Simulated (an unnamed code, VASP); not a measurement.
**MgTe in two plane-wave programs**

Wanted: the spread between two codes on one cell, functional and k mesh. The cell is taken from a series of VASP runs on this material, whose earlier steps may have relaxed, scaled or displaced it; both programs get it as it stands.

Main program and level: unnamed code; plane waves, with VASP 6.6.1 beside it; relaxation of cell and atoms at LDA.

### 1. Set-up

Symmetry: Fm-3m, No. 225, cubic system. Conventional cell: a = 5.843 Å, b = 5.843 Å, c = 5.843 Å, α = 90.00°, β = 90.00°, γ = 90.00°. Te has 6 Mg at 2.92 Å nearest. Nearest to Mg lie 6 Te at 2.92 Å. Farther neighbours and most contacts between anions are not listed.

Structure file:

```cif
data_structure
_symmetry_space_group_name_H-M 'P 1'
_symmetry_Int_Tables_number 1
_cell_length_a 4.1316
_cell_length_b 4.1316
_cell_length_c 4.1316
_cell_angle_alpha 60.000
_cell_angle_beta 60.000
_cell_angle_gamma 60.000
_cell_volume 49.87
loop_
_atom_site_label
_atom_site_type_symbol
_atom_site_fract_x
_atom_site_fract_y
_atom_site_fract_z
_atom_site_occupancy
Te1 Te 0.50000 0.50000 0.50000 1
Mg2 Mg 0.00000 0.00000 0.00000 1
```

### 2. The unnamed code: relaxation of cell and atoms, LDA

The unnamed code runs on its default PAW (the set named soft_2) files.

The relaxed volume is the usual yardstick between codes: its relative difference is about their pressure difference at one cell divided by the bulk modulus.

File input.yaml:

```yaml
crystal:
  lattice:
    - [0.0, 2.9214945658, 2.9214945658]
    - [2.9214945658, 0.0, 2.9214945658]
    - [2.9214945658, 2.9214945658, 0.0]
  atoms:
    - { symbol: Te, position: [0.5, 0.5, 0.5] }
    - { symbol: Mg, position: [0.0, 0.0, 0.0] }
hamiltonian:
  xc: lda
  pseudopotentials: { kind: paw }
kpoints:
  mp_grid: { grid: [6, 6, 6] }
scf:
  occupations: { method: gaussian, width: 0.03 }
relax:
  f_tol: 0.01
  max_steps: 60
  cell: { stress_tol: 0.05 }
output:
  forces: true
  stress: true
  write_density: true
  write_potential: true
  elf: true
  volumetric_format: npy
```

The run is started by

```console
$ dft run input.yaml --threads 4 --pin off --max-ram 9216MiB --backend cpu --events-out ev --progress --plain --runs-dir out
```

Numbers of over 12 decimals in the logs are rounded to 6 here.

Output:

```text
Engine: dft, aarch64-unknown-linux-gnu
Pseudopotentials: kind: paw
Pseudopotential: Te, paw, valence charge 16, recommended cutoff 420 eV (normal), Te.paw
Pseudopotential: Mg, paw, valence charge 10, recommended cutoff 420 eV (normal), Mg.paw
Functional definition: SPW92
  exchange = slater_x
  correlation = pw_c
Crystal: 2 atoms, lattice volume = 49.871 Å³
Basis set: ecut = 420 eV, 941 PW (Γ)
Bands: 17, of which v1, the nominal top of the filled ones, is band 13 counted from 1 (12 counted from 0)
Symmetry: 48 space group operations
Space group: Fm-3m (ITA 225), of the structure as read, at distance tolerance 3.7e-5 Å
k-points: 16 of 216
Non-local potential: Te, projectors of the file, l = 0: 2, l = 1: 2, l = 2: 2, l = 3: 2
Non-local potential: Mg, projectors of the file, l = 0: 3, l = 1: 2, l = 2: 1
PAW form: soft (Blöchl's): semilocal exchange-correlation on the pseudo side does not see the compensation charge
PAW frozen core: Te, regenerated for the run's functional, and the local potential with it (the file was generated under x = pbe(κ = 0.804, μ = 0.219515), c = pbe(β = 0.066725))
PAW frozen core: Mg, regenerated for the run's functional, and the local potential with it (the file was generated under x = pbe(κ = 0.804, μ = 0.219515), c = pbe(β = 0.066725))
PAW one-centre angular grid: Te, 590 points (default); XC on 64 Gauss nodes
PAW one-centre angular grid: Mg, 110 points (default); XC on 64 Gauss nodes
Initial density: superposition of atomic densities (neutral atoms: chi_scale 0, normalization atom), corrected by the library's trained network
Initial wavefunctions: pseudopotential atomic-orbital guess
Functional: x = slater, c = lda
SCF iter   1: F=—  HF=-8730.494168 eV  |F-HF|=—  |Δ(HF+E_count)|=         —  Δρ=5.45e-3  dr2=4.89e-3  ethr=1.77e-3  ⟨swp⟩=6.0  Hψ=1453  notcnv=0
preconditioner: auto → none  [insulator: Δε(μ)=0.384 eV  Ē_g=9.768 eV  σ=0.030 eV  W_gap=1.00  n_scr=14 (ndim 8)  ℏωp=14.9 eV  f_vac=0.000  D(μ)=0.00/eV (n_scr^D=0)  ε∞_Penn≈3.3]
SCF iter   2: F=—  HF=-8730.488741 eV  |F-HF|=—  |Δ(HF+E_count)|=   5.43e-3  Δρ=2.18e-3  dr2=9.17e-4  ethr=1.88e-5  ⟨swp⟩=2.0  Hψ=665  notcnv=0
SCF iter   3: F=—  HF=-8730.488442 eV  |F-HF|=—  |Δ(HF+E_count)|=   2.99e-4  Δρ=3.90e-4  dr2=8.30e-5  ethr=3.53e-6  ⟨swp⟩=2.0  Hψ=477  notcnv=0
SCF iter   4: F=—  HF=-8730.488407 eV  |F-HF|=—  |Δ(HF+E_count)|=   3.53e-5  Δρ=1.38e-4  dr2=6.07e-6  ethr=3.19e-7  ⟨swp⟩=2.0  Hψ=416  notcnv=0
SCF iter   5: F=—  HF=-8730.488407 eV  |F-HF|=—  |Δ(HF+E_count)|=   9.02e-8  Δρ=4.97e-5  dr2=8.29e-7  ethr=2.34e-8  ⟨swp⟩=1.0  Hψ=272  notcnv=0
SCF iter   6: F=-8730.488407 eV  HF=-8730.488407 eV  |F-HF|=2.53e-8  |Δ(HF+E_count)|=   1.58e-7  Δρ=9.34e-6  dr2=3.45e-8  ethr=3.85e-10  ⟨swp⟩=6.9  Hψ=1813  notcnv=0
SCF 1 converged in 6 iterations: F = -8730.488407 eV  dr2 = 3.45e-8
  greatest PAW one-centre occupation: 1.000 electrons in one spin orbital (limit 2), on the Mg atom at site 1 (counted from 0), in its partial waves of l = 0
relax step   1: F+E_penalty+E_count = -8730.48840663 eV  Δ(F+E_penalty+E_count) = +0.000e0 eV  max|allowed force component| = 7.652e-29 eV/Å  Δτ_max = 0.0000 Å  P = +0.134 GPa  Ω = 49.871 Å³  (6 SCF iters, dr2 threshold 1.00e-7 eV, accepted)
[...]
relax step   2: F+E_penalty+E_count = -8730.48842137 eV  Δ(F+E_penalty+E_count) = -1.475e-5 eV  max|allowed force component| = 3.353e-30 eV/Å  Δτ_max = 0.0000 Å  P = -0.058 GPa  Ω = 50.051 Å³  energy of the carried Pulay correction = -2.740e-5 eV  (4 SCF iters, dr2 threshold 4.47e-8 eV, accepted)
[...]
relax step   3: F+E_penalty+E_count = -8730.48843978 eV  Δ(F+E_penalty+E_count) = -1.841e-5 eV  max|allowed force component| = 9.401e-30 eV/Å  Δτ_max = 0.0000 Å  P = -0.000 GPa  Ω = 49.996 Å³  energy of the carried Pulay correction = -1.906e-5 eV  (3 SCF iters, dr2 threshold 8.53e-9 eV, accepted)
[...]
relax step   4: F+E_penalty+E_count = -8730.48846622 eV  Δ(F+E_penalty+E_count) = -2.644e-5 eV  max|allowed force component| = 7.067e-30 eV/Å  Δτ_max = 0.0000 Å  P = -0.000 GPa  Ω = 49.996 Å³  stress off target by 2.56e-4 GPa  SCF on the basis re-selected at this cell (its energy is not comparable with the rows above)  (5 SCF iters)
basis re-selected at this cell: Δ(F+E_penalty+E_count) = -2.644e-5 eV, ΔP = +0.000 GPa vs the last step (what re-selecting the basis moved, of the pressure what is left beyond the Pulay correction that the steps carried, after the strain that the cell walked since its last selection, with what the two solves' SCF thresholds leave and, on support functions, any second-order correction that the steps lacked; it is no m [...]
SCF converged after 5 iterations
Free energy (F): -8730.488466 eV
Harris-Foulkes:  -8730.488466 eV  (|F-HF|=5.46e-12)
Internal energy: -8730.488466 eV  (E = F + TS)
E sigma→0 (E₀):  -8730.488466 eV
Fermi energy:    8.271964 eV
--- Per-component energies (eV) ---
  E_band       = -589.387814
  E_kinetic    = 259.847134
  E_local      = -2732.109364  (includes V_loc(G=0)·N_el)
  E_nonlocal   = -207.950233
  E_hartree    = 1323.991584
  E_xc         = -153.756067
  E_vxc        = -143.778260  (∫ρ·V_xc dr)
  E_paw        = -4782.457521  (= ΣΔE_a)
  E_vpaw       = -413.379989  (= ΣTr[D̂ρ^β])
  E_aug_tail   = -0.000199  (compensation charges beyond the density's cutoff)
  E_ewald      = -2438.882941
  E_core_change = 0.829141  (= ΣΔE_core)
  E_smearing   = -0.000000  (= −TS)
  E_closure    = -0.000000  (closes the sum)
  Σ components = -8730.488466   (vs F -8730.488466, Δ=0.00e0)
--- Forces (eV/Å), atoms counted from 1 ---
  atom   1  Te     0.00000000    -0.00000000    -0.00000000
  atom   2  Mg    -0.00000000     0.00000000     0.00000000
  max |Σ_I F_I| component: 1.32e-29 eV/Å
--- Stress (GPa, compression-positive) ---
       -0.000256      -0.000000      -0.000000
       -0.000000      -0.000256      -0.000000
        0.000000      -0.000000      -0.000256
  P = ⅓ Tr σ = -0.0003 GPa (-0.003 kbar)
--- Band table (eV; the first three rows and the last of 16) ---
  k-point 0: bands = [... 9 lower, -3.6914, 8.0807, 8.0807, 8.0807, 10.4040, 14.0905, 14.0905, 14.0905]
  k-point 1: bands = [... 9 lower, -3.4481, 6.1830, 7.9148, 7.9148, 11.5151, 14.0995, 14.1092, 14.1092]
  k-point 2: bands = [... 9 lower, -2.8477, 3.9374, 7.6392, 7.6392, 11.4036, 12.9593, 12.9593, 14.6010]
  k-point 15: bands = [... 9 lower, -2.0465, 4.1436, 5.2514, 5.3446, 10.3998, 12.8083, 14.6513, 16.4916]
--- Relaxed structure (3 steps of the walk, 3 accepted, 1 SCFs on fresh bases) ---
  F+E_penalty+E_count = -8730.48846622 eV   max|allowed force component| = 7.067e-30 eV/Å   (the final SCF, on the basis selected at the relaxed cell)
  cell:  # Å, volume = 49.9962 Å³
    - [0, 2.923944, 2.923944]
    - [2.923944, 0, 2.923944]
    - [2.923944, 2.923944, 0]
  atoms:
    - { symbol: Te, position: [0.5, 0.5, 0.5] }
    - { symbol: Mg, position: [0, 0, 0] }
```

It took 1.2 s on 4 threads of Arm Neoverse V1, shared host; peak memory 0.32 GiB.

### 3. VASP: relaxation of cell and atoms, LDA

The same cell, functional (in two slightly different forms), mesh and smearing now go to VASP, with its own data sets and cutoff.

Lines of VASP's logs that name or quote its potential files are left out.

File INCAR:

```
SYSTEM = MgTe
PREC = Accurate
ENCUT = 450
EDIFF = 1E-06
NELM = 100
ISMEAR = 0
SIGMA = 0.03
LREAL = .FALSE.
ALGO = Normal
GGA = CA
NBANDS = 10
LORBIT = 11
LWAVE = .FALSE.
LCHARG = .FALSE.
KPAR = 4
IBRION = 2
NSW = 50
ISIF = 3
EDIFFG = -0.006
```

File POSCAR:

```
MgTe
1.0
    0.0000000000      2.9214945658      2.9214945658
    2.9214945658      0.0000000000      2.9214945658
    2.9214945658      2.9214945658      0.0000000000
Te Mg
1 1
Direct
    0.5000000000      0.5000000000      0.5000000000
    0.0000000000      0.0000000000      0.0000000000
```

File KPOINTS:

```
Automatic mesh
0
Gamma
6 6 6
0 0 0
```

The projector-augmented-wave data sets are Te and Mg (LDA family, release 64).

The run is started by

```console
$ mpirun -np 4 vasp_std
```

Output:

```text
[banner, memory and clock lines left out]
running    4 mpi-ranks, on    1 nodes
 distrk:  each k-point on    1 cores,    4 groups
 distr:  one band on    1 cores,    1 groups

 POSCAR found type information on POSCAR TeMg
 POSCAR found :  2 types and       2 ions
 LDA part: xc-table for (Slater(with rela. corr.)+CA(PZ))
 , standard interpolation
 POSCAR, INCAR and KPOINTS ok, starting setup
 FFT: planning ... GRIDC
 FFT: planning ... GRID_SOFT
 FFT: planning ... GRID
 WAVECAR not read
 entering main loop
       N       E                     dE             d eps       ncg     rms          rms(c)
DAV:   1     0.197676487950E+02    0.19768E+02   -0.29144E+03   320   0.544E+02
DAV:   2    -0.640723569437E+01   -0.26175E+02   -0.25571E+02   414   0.851E+01
DAV:   3    -0.753906463309E+01   -0.11318E+01   -0.11305E+01   402   0.198E+01
DAV:   4    -0.754947173682E+01   -0.10407E-01   -0.10407E-01   406   0.237E+00
DAV:   5    -0.754959255611E+01   -0.12082E-03   -0.12082E-03   374   0.218E-01    0.347E+00
DAV:   6    -0.736759509385E+01    0.18200E+00   -0.26515E-01   350   0.196E+00    0.228E+00
DAV:   7    -0.732387535629E+01    0.43720E-01   -0.17895E-01   366   0.164E+00    0.825E-01
DAV:   8    -0.732187591991E+01    0.19994E-02   -0.75342E-03   366   0.474E-01    0.241E-01
DAV:   9    -0.732181519289E+01    0.60727E-04   -0.33767E-04   368   0.112E-01    0.696E-02
DAV:  10    -0.732181282771E+01    0.23652E-05   -0.15066E-05   382   0.222E-02    0.331E-02
DAV:  11    -0.732181204469E+01    0.78303E-06   -0.39912E-06   374   0.905E-03
   1 F= -.73218120E+01 E0= -.73218120E+01  d E =-.732181E+01
 curvature:   0.00 expect dE= 0.000E+00 dE for cont linesearch  0.000E+00
 trial: gam= 0.00000 g(F)=  0.155E-62 g(S)=  0.145E-05 ort = 0.000E+00 (trialstep = 0.100E+01)
 search vector abs. value=  0.145E-05
 reached required accuracy - stopping structural energy minimisation
```

Hardware: 4 MPI ranks of Intel Xeon 6975P-C (Granite Rapids), shared host.

OUTCAR, selected parts (step 3):

```text
ion  position               nearest neighbor table
   1  0.500  0.500  0.500-   2 2.92   2 2.92   2 2.92   2 2.92   2 2.92   2 2.92
   2  0.000  0.000  0.000-   1 2.92   1 2.92   1 2.92   1 2.92   1 2.92   1 2.92

  LATTYP: Found a face centered cubic cell.
 ALAT       =     5.8429891316

 Subroutine GETGRP returns: Found 48 space group operations
 (whereof 48 operations were pure point group operations)

The static configuration has the point symmetry O_h .

 Found     16 irreducible k-points:

   k-points           NKPTS =     16   k-points in BZ     NKDIM =     16   number of bands    NBANDS=     10

   dimension x,y,z NGX =    30 NGY =   30 NGZ =   30
   dimension x,y,z NGXF=    60 NGYF=   60 NGZF=   60

   ENCUT  =  450.0 eV  33.07 Ry    5.75 a.u.   7.15  7.15  7.15*2*pi/ulx,y,z

   NELECT =       8.0000    total number of electrons

 k-points in reciprocal lattice and weights: Automatic mesh
   0.00000000  0.00000000  0.00000000       0.005
   0.16666667  0.00000000  0.00000000       0.037
   0.33333333  0.00000000  0.00000000       0.037
   0.50000000  0.00000000  0.00000000       0.019
   0.16666667  0.16666667  0.00000000       0.028
   0.33333333  0.16666667  0.00000000       0.111
   0.50000000  0.16666667  0.00000000       0.111
  -0.33333333  0.16666667  0.00000000       0.111
  -0.16666667  0.16666667  0.00000000       0.056
[...]
-0.33333333  0.33333333  0.16666667       0.111
  -0.33333333  0.50000000  0.16666667       0.056

 average (electrostatic) potential at core
       1 -89.1891       2 -36.9168

 E-fermi :   5.0974

 k-point     1 :       0.0000    0.0000    0.0000
  band No.  band energies     occupation
      1      -6.8081      2.00000
      2       4.9492      2.00000
      3       4.9492      2.00000
      4       4.9492      2.00000
      5       7.3206      0.00000
      6      10.8923      0.00000
      7      10.8923      0.00000
      8      10.8923      0.00000
      9      13.2209      0.00000
    ...

 k-point     2 :       0.1667    0.0000    0.0000
  band No.  band energies     occupation
      1      -6.5625      2.00000
      2       3.0478      2.00000
      3       4.7817      2.00000
      4       4.7817      2.00000
      5       8.4086      0.00000
      6      10.9214      0.00000
      7      10.9214      0.00000
      8      10.9422      0.00000
      9      11.9403      0.00000
    ...

 k-point     3 :       0.3333    0.0000    0.0000
  band No.  band energies     occupation
      1      -5.9545      2.00000
      2       0.7857      2.00000
      3       4.5038      2.00000
      4       4.5038      2.00000
      5       8.2703      0.00000
      6       9.7814      0.00000
      7       9.7814      0.00000
      8      11.4689      0.00000
      9      13.4325      0.00000
    ...

  Total        0.0044731      0.0044731      0.0044731      0.0000000      0.0000000     -0.0000000
  in kB        0.1437060      0.1437060      0.1437060      0.0000000      0.0000000     -0.0000000
  external PRESSURE =       0.1437060 kB  Pullay stress =       0.0000000 kB

  energy-cutoff  :      450.00
  volume of cell :       49.87
      direct lattice vectors                 reciprocal lattice vectors
     0.000000000  2.921494566  2.921494566    -0.171145278  0.171145278  0.171145278
     2.921494566  0.000000000  2.921494566     0.171145278 -0.171145278  0.171145278
     2.921494566  2.921494566  0.000000000     0.171145278  0.171145278 -0.171145278

 POSITION                                       TOTAL-FORCE (eV/Angst)
 -----------------------------------------------------------------------------------
      2.92149      2.92149      2.92149         0.000000     -0.000000     -0.000000
      0.00000      0.00000      0.00000        -0.000000      0.000000      0.000000
 -----------------------------------------------------------------------------------
    total drift:                               -0.000000     -0.000000      0.000000

  FREE ENERGIE OF THE ION-ELECTRON SYSTEM (eV)
  ---------------------------------------------------
  free  energy   TOTEN  =        -7.3218120447 eV

  energy  without entropy=       -7.3218120447  energy(sigma->0) =       -7.32181204

 reached required accuracy - stopping structural energy minimisation

 total charge
# of ion       s       p       d       tot
------------------------------------------
    1        1.350   2.163   0.016   3.529
    2        0.157   0.125   0.029   0.310
--------------------------------------------------
tot          1.507   2.288   0.045   3.839

[... 3 further parts left out ...]
```

CONTCAR:

```
MgTe
   1.00000000000000
     0.0000000000000000    2.9214945658000002    2.9214945658000002
     2.9214945658000002    0.0000000000000000    2.9214945658000002
     2.9214945658000002    2.9214945658000002    0.0000000000000000
  Te              Mg
     1     1
Direct
     0.5000000000000000    0.5000000000000000    0.5000000000000000
     0.0000000000000000    0.0000000000000000    0.0000000000000000
```

### 4. Differences

Known differences besides the potentials themselves: the two LDA forms differ slightly; both relaxations stop at a tolerance, which leaves soft axes loose, and VASP keeps its plane-wave basis; the data sets hold 26 valence electrons in the unnamed code (default PAW (the set named soft_2) files) and 8 in VASP; the cutoff is 420 eV in the unnamed code and 450 eV in VASP; VASP's log shows a relativistic correction to its local exchange, the unnamed code's none; the unnamed code adds a Pulay correction to the stress that steers its cell, VASP none. Total energies have different zeros and are not compared.

Both answers:

| quantity | unnamed code | VASP | difference |
| --- | --- | --- | --- |
| volume (Å³) | 50.00 | 49.87 | +0.25 % |
| edge a after relaxation, in the typed setting (Å) | 4.135 | 4.132 | +0.08 % |

The walks stopped with 0.00 GPa left in the unnamed code and 0.01 GPa in VASP; each walk ends within a tolerance, so the volume difference is uncertain by about these residues over the bulk modulus, most in soft cells.

### 5. Results

```json
{"difference in volume (relaxation of cell and atoms, LDA)": "0.25 %"}
```

What this shows: The difference in volume is 0.25 % (relaxation of cell and atoms, LDA), within the 1.2 % picked in this series as the mark of a large difference, as far as the stopping tolerances let one tell. Such differences can come from data sets, numerical settings and the points named under the comparisons, not from the functional's error against experiment.

[Lines on the potential files, build, host, timing and source positions are cut from VASP's logs without a mark.]

[Logs are printed without paths, hosts, clocks, repeated set-up lines and the standing remarks that a program may print on its own settings, such as how far it seeks lower states.]

[Hosts, paths, dates, database ids (printed as entryN), source tags and the programs' standing remarks are cut or masked in the printed files.]
